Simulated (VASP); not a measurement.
# GaP (P1) in VASP: single point with PBE

Aim: the single point of GaP with PBE.

Everything below comes from runs of VASP 6.6.1. Logs are shortened: lines on timing, memory, paths and dates and some standing lists are left out, and cuts for length are marked.

## Step 1: The cell of the first run

The typed cell holds 16 atoms: a = 7.938 Å, b = 7.938 Å, c = 7.938 Å, α = 60.00°, β = 60.00°, γ = 60.00°.

## Step 2: Single point, PBE

INCAR

```
SYSTEM = GaP
PREC     = Accurate       ! precision mode
ENCUT    = 520            ! plane-wave cutoff, eV
EDIFF    = 1E-6           ! SCF threshold, eV
ISMEAR   = -1             ! smearing method
SIGMA    = 0.1896         ! smearing width, eV
LREAL    = Auto         
LASPH    = .TRUE.         ! aspherical terms in the spheres
NELM     = 100            ! most SCF steps
ALGO     = Normal         ! electronic algorithm
ISIF     = 2              ! what is computed and relaxed
LWAVE    = .FALSE.        ! write WAVECAR
LCHARG   = .FALSE.        ! write CHGCAR
GGA      = PE             ! functional
NBANDS   = 86             ! bands
```

KPOINTS

```
Automatic mesh
0
Gamma
  2 2 2
  0.5 0.5 0.5
```

POSCAR

```
GaP
1.0
   -5.6130436555      0.0000000000      5.6130436555
   -5.6130436555     -5.6130436555      0.0000000000
    0.0000000000     -5.6130436555      5.6130436555
Ga P
8 8
Direct
   -0.1957117328      0.4547995093      0.6610562340
    0.0090895427     -0.1199520334      0.5590551566
   -0.0170387950      0.4006871562      0.1081644001
    0.0168422884     -0.1892462566      0.0901910855
    0.4548025379      0.3489553298      0.6162999457
    0.4274553428     -0.0810919223      0.6424034305
    0.4697304461      0.2814391972      0.1727525313
    0.5158558667     -0.1636808043      0.1547975668
    0.2448772154      0.2563143258      0.5648629682
    0.3382508878      0.7664116412      0.4989581717
    0.3378627740      0.2185084555      1.0356873840
    0.3961856769      0.6040308446      0.8815936244
    0.8625303484      0.2583201894      0.4723929944
    0.8483001901      0.7844373339      0.4703084747
    0.8398526342      0.2127418872      1.0206189105
    0.8280877159      0.7664824584      0.9761392992
```

Potentials or basis: VASP PAW PBE potentials, release 64 (Ga_d, P).

Launch:

```sh
$ cat potpaw_PBE.64/Ga_d/POTCAR potpaw_PBE.64/P/POTCAR > POTCAR
$ mpirun -np 1 vasp_std > vasp.out
```

OUTCAR:

```text
SYSTEM = GaP
   PREC = Accurate
   ENCUT = 520
   EDIFF = 1E-6
   ISMEAR = -1
   LREAL = Auto
   LASPH = .TRUE.
   NELM = 100
   ISIF = 2
   GGA = PE

 ion  position               nearest neighbor table
   1  0.804  0.455  0.661-  14 2.38  13 2.41  15 2.59  12 2.74   9 2.88
   2  0.009  0.880  0.559-  10 2.17  14 2.26  13 2.47  16 2.72
   3  0.983  0.401  0.108-  11 2.34  13 2.37  16 2.39  15 2.74
   4  0.017  0.811  0.090-  16 2.32  14 2.56  15 2.64  12 2.70
   5  0.455  0.349  0.616-   9 2.39  13 2.66  10 2.72  11 2.73
   6  0.427  0.919  0.642-   9 2.24  12 2.31  10 2.51  14 2.74
   7  0.470  0.281  0.173-  11 2.18  15 2.43  12 2.49   9 2.66
   8  0.516  0.836  0.155-  16 2.09  10 2.27  11 2.51
   9  0.245  0.256  0.565-   6 2.24   5 2.39   7 2.66   1 2.88
  10  0.338  0.766  0.499-   2 2.17   8 2.27   6 2.51   5 2.72  12 2.83
  11  0.338  0.219  0.036-   7 2.18   3 2.34   8 2.51   5 2.73  12 2.86
  12  0.396  0.604  0.882-   6 2.31   7 2.49   4 2.70   1 2.74  10 2.83  11 2.86
  13  0.863  0.258  0.472-   3 2.37   1 2.41   2 2.47   5 2.66
  14  0.848  0.784  0.470-   2 2.26   1 2.38   4 2.56   6 2.74
  15  0.840  0.213  0.021-   7 2.43   1 2.59   4 2.64   3 2.74
  16  0.828  0.766  0.976-   8 2.09   4 2.32   3 2.39   2 2.72

  LATTYP: Found a face centered cubic cell.
 ALAT       =    11.2260873110

  Lattice vectors:

 A1 = (  -5.6130436555,   0.0000000000,   5.6130436555)
 A2 = (  -5.6130436555,  -5.6130436555,   0.0000000000)
 A3 = (   0.0000000000,  -5.6130436555,   5.6130436555)

Analysis of symmetry for initial positions (statically):
=====================================================================
 Subroutine PRICEL returns:
 Original cell was already a primitive cell.

 Routine SETGRP: Setting up the symmetry group for a
 face centered cubic supercell.

 Subroutine GETGRP returns: Found  1 space group operations
 (whereof  1 operations were pure point group operations)
 out of a pool of 48 trial point group operations.

The static configuration has the point symmetry C_1 .

Analysis of symmetry for dynamics (positions and initial velocities):
=====================================================================
 Subroutine PRICEL returns:
 Original cell was already a primitive cell.

 Routine SETGRP: Setting up the symmetry group for a
 face centered cubic supercell.

 Subroutine GETGRP returns: Found  1 space group operations
 (whereof  1 operations were pure point group operations)
 out of a pool of 48 trial point group operations.

The dynamic configuration has the point symmetry C_1 .

 Subroutine INISYM returns: Found  1 space group operations
 (whereof  1 operations are pure point group operations),
 and found     1 'primitive' translations

----------------------------------------------------------------------------------------

                                     Primitive cell

  volume of cell :     353.6920

  direct lattice vectors                    reciprocal lattice vectors
    -5.613043656  0.000000000  5.613043656    -0.089078231  0.089078231  0.089078231
    -5.613043656 -5.613043656  0.000000000    -0.089078231 -0.089078231 -0.089078231
     0.000000000 -5.613043656  5.613043656     0.089078231 -0.089078231  0.089078231

  length of vectors
     7.938042464  7.938042464  7.938042464     0.154288022  0.154288022  0.154288022

  position of ions in fractional coordinates (direct lattice)
     0.804288267  0.454799509  0.661056234
     0.009089543  0.880047967  0.559055157
     0.982961205  0.400687156  0.108164400
     0.016842288  0.810753743  0.090191086
     0.454802538  0.348955330  0.616299946
     0.427455343  0.918908078  0.642403431
[... 8 lines left out ...]
     0.839852634  0.212741887  0.020618910
     0.828087716  0.766482458  0.976139299

  ion indices of the primitive-cell ions
   primitive index   ion index
                 1           1
                 2           2
                 3           3
                 4           4
                 5           5
                 6           6
[... 8 lines left out ...]
                15          15
                16          16

----------------------------------------------------------------------------------------

 KPOINTS: Automatic mesh

Automatic generation of k-mesh.
 Grid dimensions read from file:
 generate k-points for:    2    2    2

 Generating k-lattice:

  Cartesian coordinates                     Fractional coordinates (reciprocal lattice)
    -0.044539116  0.044539116  0.044539116     0.500000000  0.000000000  0.000000000
    -0.044539116 -0.044539116 -0.044539116     0.000000000  0.500000000  0.000000000
     0.044539116 -0.044539116  0.044539116     0.000000000  0.000000000  0.500000000

  Length of vectors
     0.077144011  0.077144011  0.077144011

  Shift w.r.t. Gamma in fractional coordinates (k-lattice)
     0.500000000  0.500000000  0.500000000

 Subroutine IBZKPT returns following result:
 ===========================================

 Found     16 irreducible k-points:

 Following reciprocal coordinates:
            Coordinates               Weight
  0.250000  0.250000  0.250000      2.000000
  0.250000  0.000000  0.000000      2.000000
  0.000000  0.000000 -0.250000      2.000000
  0.000000  0.250000  0.000000      2.000000
 -0.250000  0.250000  0.250000      2.000000
  0.250000 -0.250000  0.250000      2.000000
[... 8 lines left out ...]
  0.000000  0.250000  0.500000      2.000000
  0.500000  0.250000  0.000000      2.000000
   k-points           NKPTS =     16   k-points in BZ     NKDIM =     16   number of bands    NBANDS=     86
   number of dos      NEDOS =    301   number of ions     NIONS =     16
   total plane-waves  NPLWV = 216000
   dimension x,y,z NGX =    60 NGY =   60 NGZ =   60
   dimension x,y,z NGXF=   120 NGYF=  120 NGZF=  120
   ions per type =               8   8
   NGX,Y,Z   is equivalent  to a cutoff of  12.57, 12.57, 12.57 a.u.
   NGXF,Y,Z  is equivalent  to a cutoff of  25.13, 25.13, 25.13 a.u.
 SYSTEM =  GaP
   PREC   = accura    normal or accurate (medium, high low for compatibility)
   ISTART =      0    job   : 0-new  1-cont  2-samecut
   ICHARG =      2    charge: 1-file 2-atom 10-const
   ISPIN  =      1    spin polarized calculation?
   LNONCOLLINEAR =      F non collinear calculations
   LSORBIT =      F    spin-orbit coupling
   LASPH  =      T    aspherical Exc in radial PAW
   ENCUT  =  520.0 eV  38.22 Ry    6.18 a.u.  14.76 14.76 14.76*2*pi/ulx,y,z
   NELM   =    100;   NELMIN=  2; NELMDL= -5     # of ELM steps
   EDIFF  = 0.1E-05   stopping-criterion for ELM
   LREAL  =      T    real-space projection
   EDIFFG = 0.1E-04   stopping-criterion for IOM
   NSW    =      0    number of steps for IOM
   IBRION =     -1    ionic relax: 0-MD 1-quasi-New 2-CG
   NFREE  =      0    steps in history (QN), initial steepest desc. (CG)
   ISIF   =      2    stress and relaxation
   ISYM   =      2    0-nonsym 1-usesym 2-fastsym
   POTIM  = 0.5000    time-step for ionic-motion
   TEBEG  =    0.0;   TEEND  =   0.0 temperature during run
   PSTRESS=    0.0 pullay stress
   NELECT =     144.0000    total number of electrons
   NUPDOWN=      -1.0000    fix difference up-down
   EMIN   =  10.00;   EMAX   =-10.00  energy-range for DOS
   EFERMI =   0.00;   METHOD = LEGACY
   ISMEAR =    -1;   SIGMA  =   0.19  broadening in eV -4-tet -1-fermi 0-gaus
   EFERMI_NEDOS =   21; number of points for ismear=-14 and -15
   IALGO  =     38    algorithm
   IMIX   =      4    mixing-type and parameters
     AMIX     =   0.40;   BMIX     =  1.00
     AMIX_MAG =   1.60;   BMIX_MAG =  1.00
  volume/ion in A,a.u.               =      22.11       149.18
  Fermi-wavevector in a.u.,A,eV,Ry     =   1.213353  2.292905 20.030851  1.472226
  Thomas-Fermi vector in A             =   2.348808
   LORBIT       =      0    0 simple, 1 ext, 2 COOP (PROOUT), +10 PAW based schemes
   GGA     = PE    functional components
   LHFCALC =     F    Hartree Fock is set to
   AEXX    =    0.0000 exact exchange contribution
   IVDW    =     0    specifies the selected vdW correction
   LEPSILON=     F    determine dielectric tensor
   LRPA    =     F    only Hartree local field effects (RPA)
 non-spin polarized calculation
  energy-cutoff  :      520.00
  volume of cell :      353.69
 maximum number of plane-waves:      9516
   NGX = 29   NGY = 29   NGZ = 29

 number of electron     144.0000011 magnetization

 Free energy of the ion-electron system (eV)
  ---------------------------------------------------
  ext. energy  EPLUGINS =         0.00000000
  ---------------------------------------------------
  free energy    TOTEN  =       -65.77904611 eV

  energy without entropy =      -65.42839197  energy(sigma->0) =      -65.60371904

 E-fermi :   4.4141     XC(G=0):  -9.4952

 val. band max:        4.3585993811   @ k =   0.2500   0.0000   0.0000
 cond. band min:       4.4594423190   @ k =  -0.2500   0.5000   0.5000
 fundamental gap:      0.1008429379
 Fermi energy:         4.4141493916

 k-point     1 :       0.2500    0.2500    0.2500
  band No.  band energies     occupation
      1     -11.3404      2.00000
      2     -11.2113      2.00000
      3     -11.1325      2.00000
      4     -11.1224      2.00000
      5     -11.0902      2.00000
      6     -11.0772      2.00000
[... 76 lines left out ...]
     83       7.1279      0.00000
     84       7.1910      0.00000

 k-point     2 :       0.2500    0.0000    0.0000
  band No.  band energies     occupation
      1     -11.3407      2.00000
      2     -11.2081      2.00000
      3     -11.1325      2.00000
      4     -11.1216      2.00000
      5     -11.0904      2.00000
      6     -11.0769      2.00000
[... 1207 lines left out ...]
     83       7.5215      0.00000
     84       7.7359      0.00000

 k-point    16 :       0.5000    0.2500    0.0000
  band No.  band energies     occupation
      1     -11.3408      2.00000
      2     -11.2045      2.00000
      3     -11.1325      2.00000
      4     -11.1215      2.00000
      5     -11.0903      2.00000
      6     -11.0766      2.00000
[... 76 lines left out ...]
     83       7.5377      0.00000
     84       7.8533      0.00000
 [bands above 84 left out]

------------------------ aborting loop because EDIFF is reached ----------------------------------------

  FORCE on cell =-STRESS in cart. coord.  units (eV):
  Direction    XX          YY          ZZ          XY          YZ          ZX
  --------------------------------------------------------------------------------------
  -------------------------------------------------------------------------------------
  Total        1.8859746     -5.5233612      2.8135169      1.9761292     -1.3823976     -4.1399559
  in kB        8.5432115    -25.0200847     12.7448538      8.9515999     -6.2620757    -18.7534444
  external PRESSURE =      -1.2440064 kB  Pullay stress =       0.0000000 kB

 VOLUME and BASIS-vectors are now :
 -----------------------------------------------------------------------------
  energy-cutoff  :      520.00
  volume of cell :      353.69
      direct lattice vectors                 reciprocal lattice vectors
    -5.613043656  0.000000000  5.613043656    -0.089078231  0.089078231  0.089078231
    -5.613043656 -5.613043656  0.000000000    -0.089078231 -0.089078231 -0.089078231
     0.000000000 -5.613043656  5.613043656     0.089078231 -0.089078231  0.089078231

 POSITION                                       TOTAL-FORCE (eV/Angst)
 -----------------------------------------------------------------------------------
     -7.06731     -6.26335      8.22504         0.347024      0.042695      1.400362
     -4.99077     -8.07775      3.18902         0.786359     -1.928676     -0.959448
     -7.76648     -2.85621      6.12454         1.359623      0.418345     -0.599589
     -4.64533     -5.05704      0.60078        -0.887548     -1.056559      0.374018
     -4.51153     -5.41802      6.01214        -0.593342     -0.328406      0.623885
     -7.55720     -8.76371      6.00516        -0.573420      0.689186      0.709653
[... 8 lines left out ...]
     -5.90826     -1.30986      4.82986        -0.607269      0.074855     -0.101095
     -8.95039     -9.78141     10.12721        -1.848378      3.096506      0.797334
 -----------------------------------------------------------------------------------
    total drift:                                0.001741     -0.003492     -0.008216

  FREE ENERGIE OF THE ION-ELECTRON SYSTEM (eV)
  ---------------------------------------------------
  free  energy   TOTEN  =       -65.7790461071 eV

  energy  without entropy=      -65.4283919662  energy(sigma->0) =      -65.60371904
```

Wall time 13 min (1 thread of AMD EPYC 9R45 (Zen 5), shared host); peak memory 0.61 GiB.

Results:

```
Free energy            : -65.7790 eV
Pressure               : -0.1 GPa
Largest force          : 3.693 eV/Å
Band gap on the k mesh : 0.01 eV (least direct gap 0.24 eV)
```

Forces on the atoms (eV/Å):
```
Ga   0.347  0.043  1.400
Ga   0.786 -1.929 -0.959
Ga   1.360  0.418 -0.600
Ga  -0.888 -1.057  0.374
Ga  -0.593 -0.328  0.624
Ga  -0.573  0.689  0.710
Ga  -1.274 -1.863  1.914
Ga   1.604 -2.162 -2.151
P   -1.336  0.331 -0.669
P    0.022  1.678  2.097
P    0.617  2.554 -1.749
P    0.229 -1.289  0.287
P    1.153 -0.879 -0.684
P    1.001  0.621 -1.290
P   -0.607  0.075 -0.101
P   -1.848  3.097  0.797
```

Levels at points of the mesh, in eV from the valence-band top:
| k point | band 70 | band 71 | band 72 | band 73 | band 74 | band 75 |
| --- | --- | --- | --- | --- | --- | --- |
| (0.25, 0.25, 0.25) | -1.04 | -0.86 | -0.18 | 0.36 | 0.53 | 0.79 |

Caveat: the smearing spreads over this small gap; the atoms stand as in a frame of molecular dynamics; semilocal functionals underestimate gaps; a shifted mesh leaves out Γ, where band edges can lie; forces of over 1 eV/Å act on the atoms, so gaps and moduli don't describe the material at rest.

The gap in the log of VASP goes by the Fermi energy; the results here count the filled bands.